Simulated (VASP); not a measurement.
# LaAg (P4/mmm) in VASP: single point with r2SCAN

Aim: the single point of LaAg with r2SCAN.

All numbers are computed with VASP 6.6.1; they aren't measurements. Logs are shortened: lines on timing, memory, paths and dates and some standing lists are left out, and cuts for length are marked.

## Step 1: The cell of the first run

The typed cell holds 2 atoms: a = 3.815 Å, b = 3.815 Å, c = 3.820 Å, α = 90.00°, β = 90.00°, γ = 90.00°.

## Step 2: Single point, r2SCAN

POSCAR

```
LaAg
1.0
    3.8146445984      0.0000000000      0.0000000000
    0.0000000000      3.8146445984      0.0000000000
    0.0000000000      0.0000000000      3.8196610582
La Ag
1 1
Direct
    0.5000000000      0.5000000000      0.5000000000
    0.0000000000      0.0000000000      0.0000000000
```

INCAR.step1

```
SYSTEM = LaAg
PREC = Accurate
ENCUT = 520
ISMEAR = -1
SIGMA = 0.1
LREAL = .False.
LASPH = .True.
NELM = 80
NBANDS = 18
GGA = PE
ALGO = Normal
EDIFF = 1E-4
LWAVE = .True.
LCHARG = .False.
```

INCAR.step2

```
SYSTEM = LaAg
PREC = Accurate
ENCUT = 520
EDIFF = 1E-7
ISMEAR = -1
SIGMA = 0.1
LREAL = .False.
LASPH = .True.
NELM = 80
ALGO = Normal
ISIF = 2
LWAVE = .False.
LCHARG = .False.
METAGGA = R2SCAN
LMIXTAU = .True.
NBANDS = 18
ISTART = 1
```

KPOINTS

```
regular mesh
0
Gamma
  12 12 12
  0 0 0
```

Potentials or basis: VASP PAW PBE potentials, release 64 (La, Ag).

The run is started by

```sh
$ cat potpaw_PBE.64/La/POTCAR potpaw_PBE.64/Ag/POTCAR > POTCAR
$ cp INCAR.step1 INCAR
$ mpirun -np 1 vasp_std > vasp.out
$ cp INCAR.step2 INCAR
$ mpirun -np 1 vasp_std > vasp.out
```

OUTCAR:

```text
SYSTEM = LaAg
   PREC = Accurate
   ENCUT = 520
   EDIFF = 1E-7
   ISMEAR = -1
   LREAL = .False.
   LASPH = .True.
   NELM = 80
   ISIF = 2
   METAGGA = R2SCAN
   ISTART = 1

 ion  position               nearest neighbor table
   1  0.500  0.500  0.500-   2 3.31   2 3.31   2 3.31   2 3.31   2 3.31   2 3.31   2 3.31   2 3.31

   2  0.000  0.000  0.000-   1 3.31   1 3.31   1 3.31   1 3.31   1 3.31   1 3.31   1 3.31   1 3.31

  LATTYP: Found a simple tetragonal cell.
 ALAT       =     3.8146445984
 C/A-ratio  =     1.0013150530

  Lattice vectors:

 A1 = (   3.8146445984,   0.0000000000,   0.0000000000)
 A2 = (   0.0000000000,   3.8146445984,   0.0000000000)
 A3 = (   0.0000000000,   0.0000000000,   3.8196610582)

Analysis of symmetry for initial positions (statically):
=====================================================================
 Subroutine PRICEL returns:
 Original cell was already a primitive cell.

 Routine SETGRP: Setting up the symmetry group for a
 simple tetragonal supercell.

 Subroutine GETGRP returns: Found 16 space group operations
 (whereof 16 operations were pure point group operations)
 out of a pool of 16 trial point group operations.

The static configuration has the point symmetry D_4h.

Analysis of symmetry for dynamics (positions and initial velocities):
=====================================================================
 Subroutine PRICEL returns:
 Original cell was already a primitive cell.

 Routine SETGRP: Setting up the symmetry group for a
 simple tetragonal supercell.

 Subroutine GETGRP returns: Found 16 space group operations
 (whereof 16 operations were pure point group operations)
 out of a pool of 16 trial point group operations.

The dynamic configuration has the point symmetry D_4h.

 Subroutine INISYM returns: Found 16 space group operations
 (whereof 16 operations are pure point group operations),
 and found     1 'primitive' translations

----------------------------------------------------------------------------------------

                                     Primitive cell

  volume of cell :      55.5818

  direct lattice vectors                    reciprocal lattice vectors
     3.814644598  0.000000000  0.000000000     0.262147619  0.000000000  0.000000000
     0.000000000  3.814644598  0.000000000     0.000000000  0.262147619  0.000000000
     0.000000000  0.000000000  3.819661058     0.000000000  0.000000000  0.261803334

  length of vectors
     3.814644598  3.814644598  3.819661058     0.262147619  0.262147619  0.261803334

  position of ions in fractional coordinates (direct lattice)
     0.500000000  0.500000000  0.500000000
     0.000000000  0.000000000  0.000000000

  ion indices of the primitive-cell ions
   primitive index   ion index
                 1           1
                 2           2

----------------------------------------------------------------------------------------

 KPOINTS: regular mesh

Automatic generation of k-mesh.
 Grid dimensions read from file:
 generate k-points for:   12   12   12

 Generating k-lattice:

  Cartesian coordinates                     Fractional coordinates (reciprocal lattice)
     0.021845635  0.000000000  0.000000000     0.083333333  0.000000000  0.000000000
     0.000000000  0.021845635  0.000000000     0.000000000  0.083333333  0.000000000
     0.000000000  0.000000000  0.021816945     0.000000000  0.000000000  0.083333333

  Length of vectors
     0.021845635  0.021845635  0.021816945

  Shift w.r.t. Gamma in fractional coordinates (k-lattice)
     0.000000000  0.000000000  0.000000000

 Subroutine IBZKPT returns following result:
 ===========================================

 Found    196 irreducible k-points:

 Following reciprocal coordinates:
            Coordinates               Weight
  0.000000  0.000000  0.000000      1.000000
  0.083333  0.000000  0.000000      4.000000
  0.166667  0.000000  0.000000      4.000000
  0.250000  0.000000  0.000000      4.000000
  0.333333  0.000000  0.000000      4.000000
  0.416667  0.000000  0.000000      4.000000
[... 16 lines left out ...]
  0.333333  0.333333  0.000000      4.000000
  0.416667  0.333333  0.000000      8.000000
 [... further k-points ...]
   k-points           NKPTS =    196   k-points in BZ     NKDIM =    196   number of bands    NBANDS=     18
   number of dos      NEDOS =    301   number of ions     NIONS =      2
   total plane-waves  NPLWV =  21952
   dimension x,y,z NGX =    28 NGY =   28 NGZ =   28
   dimension x,y,z NGXF=    56 NGYF=   56 NGZF=   56
   ions per type =               1   1
   NGX,Y,Z   is equivalent  to a cutoff of  12.20, 12.20, 12.19 a.u.
   NGXF,Y,Z  is equivalent  to a cutoff of  24.41, 24.41, 24.37 a.u.
 SYSTEM =  LaAg
   PREC   = accura    normal or accurate (medium, high low for compatibility)
   ISTART =      1    job   : 0-new  1-cont  2-samecut
   ICHARG =      0    charge: 1-file 2-atom 10-const
   ISPIN  =      1    spin polarized calculation?
   LNONCOLLINEAR =      F non collinear calculations
   LSORBIT =      F    spin-orbit coupling
   LASPH  =      T    aspherical Exc in radial PAW
   ENCUT  =  520.0 eV  38.22 Ry    6.18 a.u.   7.09  7.09  7.10*2*pi/ulx,y,z
   NELM   =     80;   NELMIN=  2; NELMDL=  0     # of ELM steps
   EDIFF  = 0.1E-06   stopping-criterion for ELM
   LREAL  =      F    real-space projection
   EDIFFG = 0.1E-05   stopping-criterion for IOM
   NSW    =      0    number of steps for IOM
   IBRION =     -1    ionic relax: 0-MD 1-quasi-New 2-CG
   NFREE  =      0    steps in history (QN), initial steepest desc. (CG)
   ISIF   =      2    stress and relaxation
   ISYM   =      2    0-nonsym 1-usesym 2-fastsym
   POTIM  = 0.5000    time-step for ionic-motion
   TEBEG  =    0.0;   TEEND  =   0.0 temperature during run
   PSTRESS=    0.0 pullay stress
   NELECT =      22.0000    total number of electrons
   NUPDOWN=      -1.0000    fix difference up-down
   EMIN   =  10.00;   EMAX   =-10.00  energy-range for DOS
   EFERMI =   0.00;   METHOD = LEGACY
   ISMEAR =    -1;   SIGMA  =   0.10  broadening in eV -4-tet -1-fermi 0-gaus
   EFERMI_NEDOS =   21; number of points for ismear=-14 and -15
   IALGO  =     38    algorithm
   IMIX   =      4    mixing-type and parameters
     AMIX     =   0.40;   BMIX     =  1.00
     AMIX_MAG =   1.60;   BMIX_MAG =  1.00
  volume/ion in A,a.u.               =      27.79       187.54
  Fermi-wavevector in a.u.,A,eV,Ry     =   1.202001  2.271452 19.657775  1.444806
  Thomas-Fermi vector in A             =   2.337794
   LORBIT       =      0    0 simple, 1 ext, 2 COOP (PROOUT), +10 PAW based schemes
   METAGGA = R2SCAN    functional components
   LHFCALC =     F    Hartree Fock is set to
   AEXX    =    0.0000 exact exchange contribution
   IVDW    =     0    specifies the selected vdW correction
   LEPSILON=     F    determine dielectric tensor
   LRPA    =     F    only Hartree local field effects (RPA)
 non-spin polarized calculation
  energy-cutoff  :      520.00
  volume of cell :       55.58
 maximum number of plane-waves:      1518
   NGX = 15   NGY = 15   NGZ = 15

 number of electron      22.0000005 magnetization

 Free energy of the ion-electron system (eV)
  ---------------------------------------------------
  ext. energy  EPLUGINS =         0.00000000
  ---------------------------------------------------
  free energy    TOTEN  =       -51.66808535 eV

  energy without entropy =      -51.60958560  energy(sigma->0) =      -51.63883547

 E-fermi :   8.0747     XC(G=0): -10.9767

 val. band max:        8.0735009274   @ k =   0.5000   0.3333   0.1667
 cond. band min:       8.0763752135   @ k =   0.3333   0.1667   0.5000
 fundamental gap:      0.0028742861
 Fermi energy:         8.0746759248

 k-point     1 :       0.0000    0.0000    0.0000
  band No.  band energies     occupation
      1     -26.3908      2.00000
      2      -9.3455      2.00000
      3      -9.3422      2.00000
      4      -9.3422      2.00000
      5       2.5388      2.00000
      6       2.5393      2.00000
[... 10 lines left out ...]
     17       9.8739      0.00000
     18       9.8739      0.00000

 k-point     2 :       0.0833    0.0000    0.0000
  band No.  band energies     occupation
      1     -26.3870      2.00000
      2      -9.3927      2.00000
      3      -9.3420      2.00000
      4      -9.3386      2.00000
      5       2.5531      2.00000
      6       2.5824      2.00000
[... 10 lines left out ...]
     17       9.8805      0.00000
     18       9.8824      0.00000

 k-point     3 :       0.1667    0.0000    0.0000
  band No.  band energies     occupation
      1     -26.3766      2.00000
      2      -9.5277      2.00000
      3      -9.3322      2.00000
      4      -9.3289      2.00000
      5       2.5923      2.00000
      6       2.6999      2.00000
[... 10 lines left out ...]
     17       9.9055      0.00000
     18       9.9074      0.00000

 k-point     4 :       0.2500    0.0000    0.0000
  band No.  band energies     occupation
      1     -26.3624      2.00000
      2      -9.7051      2.00000
      3      -9.3189      2.00000
      4      -9.3155      2.00000
      5       2.6473      2.00000
      6       2.8578      2.00000
[... 10 lines left out ...]
     17       9.9401      0.00000
     18       9.9421      0.00000

 k-point     5 :       0.3333    0.0000    0.0000
  band No.  band energies     occupation
      1     -26.3481      2.00000
      2      -9.8752      2.00000
      3      -9.3054      2.00000
      4      -9.3021      2.00000
      5       2.7039      2.00000
      6       3.0116      2.00000
[... 10 lines left out ...]
     17       9.9739      0.00000
     18       9.9759      0.00000

 k-point     6 :       0.4167    0.0000    0.0000
  band No.  band energies     occupation
      1     -26.3376      2.00000
      2      -9.9956      2.00000
      3      -9.2956      2.00000
      4      -9.2923      2.00000
      5       2.7465      2.00000
      6       3.1209      2.00000
[... 10 lines left out ...]
     17       9.9974      0.00000
     18       9.9994      0.00000

 k-point     7 :       0.5000    0.0000    0.0000
  band No.  band energies     occupation
      1     -26.3337      2.00000
      2     -10.0389      2.00000
      3      -9.2920      2.00000
      4      -9.2887      2.00000
      5       2.7624      2.00000
      6       3.1414      2.00000
[... 10 lines left out ...]
     17      10.0055      0.00000
     18      10.0075      0.00000

 k-point     8 :       0.0833    0.0833    0.0000
  band No.  band energies     occupation
      1     -26.3832      2.00000
      2      -9.3946      2.00000
      3      -9.3829      2.00000
      4      -9.3383      2.00000
      5       2.5803      2.00000
      6       2.6107      2.00000
[... 10 lines left out ...]
     17       9.8883      0.00000
     18       9.8895      0.00000
[... 229 lines left out ...]
     17      10.0058      0.00000
     18      10.0626      0.00000

 k-point    20 :       0.3333    0.2500    0.0000
  band No.  band energies     occupation
      1     -26.3214      2.00000
      2      -9.8193      2.00000
      3      -9.6302      2.00000
      4      -9.2704      2.00000
      5       2.7532      2.00000
      6       2.9042      2.00000
[... 10 lines left out ...]
     17      10.0448      0.00000
     18      10.1347      0.00000

 k-point    21 :       0.4167    0.2500    0.0000
  band No.  band energies     occupation
      1     -26.3113      2.00000
      2      -9.9320      2.00000
      3      -9.6137      2.00000
      4      -9.2584      2.00000
      5       2.7569      2.00000
      6       2.8759      2.00000
[... 10 lines left out ...]
     17      10.0713      0.00000
     18      10.2060      0.00000

 k-point    22 :       0.5000    0.2500    0.0000
  band No.  band energies     occupation
      1     -26.3076      2.00000
      2      -9.9728      2.00000
      3      -9.6074      2.00000
      4      -9.2540      2.00000
      5       2.7595      2.00000
      6       2.8645      2.00000
[... 10 lines left out ...]
     17      10.0795      0.00000
     18      10.2267      0.00000

 k-point    23 :       0.3333    0.3333    0.0000
  band No.  band energies     occupation
      1     -26.3079      2.00000
      2      -9.8039      2.00000
      3      -9.7724      2.00000
      4      -9.2526      2.00000
      5       2.7225      2.00000
      6       2.8328      2.00000
[... 10 lines left out ...]
     17      10.0897      0.00000
     18      10.1869      0.00000

 k-point    24 :       0.4167    0.3333    0.0000
  band No.  band energies     occupation
      1     -26.2980      2.00000
      2      -9.8997      2.00000
      3      -9.7659      2.00000
      4      -9.2396      2.00000
      5       2.6979      2.00000
      6       2.7795      2.00000
[... 10 lines left out ...]
     17      10.1219      0.00000
     18      10.2101      0.00000

 [... further k-points ...]
[... 5 lines left out ...]
  --------------------------------------------------------------------------------------
  -------------------------------------------------------------------------------------
  Total       -0.0274675     -0.0274675     -0.0396940      0.0000000      0.0000000      0.0000000
  in kB       -0.7917671     -0.7917671     -1.1442008      0.0000000      0.0000000      0.0000000
  external PRESSURE =      -0.9092450 kB  Pullay stress =       0.0000000 kB

 VOLUME and BASIS-vectors are now :
 -----------------------------------------------------------------------------
  energy-cutoff  :      520.00
  volume of cell :       55.58
      direct lattice vectors                 reciprocal lattice vectors
     3.814644598  0.000000000  0.000000000     0.262147619  0.000000000  0.000000000
     0.000000000  3.814644598  0.000000000     0.000000000  0.262147619  0.000000000
     0.000000000  0.000000000  3.819661058     0.000000000  0.000000000  0.261803334

 POSITION                                       TOTAL-FORCE (eV/Angst)
 -----------------------------------------------------------------------------------
      1.90732      1.90732      1.90983         0.000000      0.000000      0.000000
      0.00000      0.00000      0.00000         0.000000      0.000000      0.000000
 -----------------------------------------------------------------------------------
    total drift:                                0.000000      0.000000      0.000000

  FREE ENERGIE OF THE ION-ELECTRON SYSTEM (eV)
  ---------------------------------------------------
  free  energy   TOTEN  =       -51.6680853470 eV

  energy  without entropy=      -51.6095855969  energy(sigma->0) =      -51.63883547
```

It took 6.5 min on 1 thread of AMD EPYC 9R45 (Zen 5), shared host; peak memory 0.34 GiB.

Results:

```yaml
Free_energy: -51.6681 eV
Pressure: -0.1 GPa
Band_gap_on_the_k_mesh: zero (bands 11 and 12 overlap by 2.64 eV)
```

Levels at points of the mesh, in eV from the Fermi level:
| k point | band 9 | band 10 | band 11 | band 12 | band 13 | band 14 |
| --- | --- | --- | --- | --- | --- | --- |
| (0.00, 0.00, 0.00) | -4.91 | -4.90 | 0.26 | 0.26 | 1.75 | 1.76 |
| (0.50, 0.00, 0.00) | -4.85 | -2.25 | -2.02 | 0.04 | 1.37 | 1.39 |
| (0.50, 0.50, 0.00) | -4.53 | -2.76 | 0.84 | 0.84 | 1.00 | 1.77 |
| (0.00, 0.00, 0.50) | -4.85 | -2.26 | -2.03 | 0.04 | 1.39 | 1.39 |
| (0.50, 0.00, 0.50) | -4.53 | -2.77 | 0.84 | 0.84 | 0.98 | 1.77 |
| (0.50, 0.50, 0.50) | -4.51 | -1.81 | -1.80 | -1.80 | 0.16 | 1.84 |

Caveat: the PAW data sets were made with another functional, which shifts forces and pressure a little; spin-orbit coupling is left out, which moves the levels of the heavy elements.
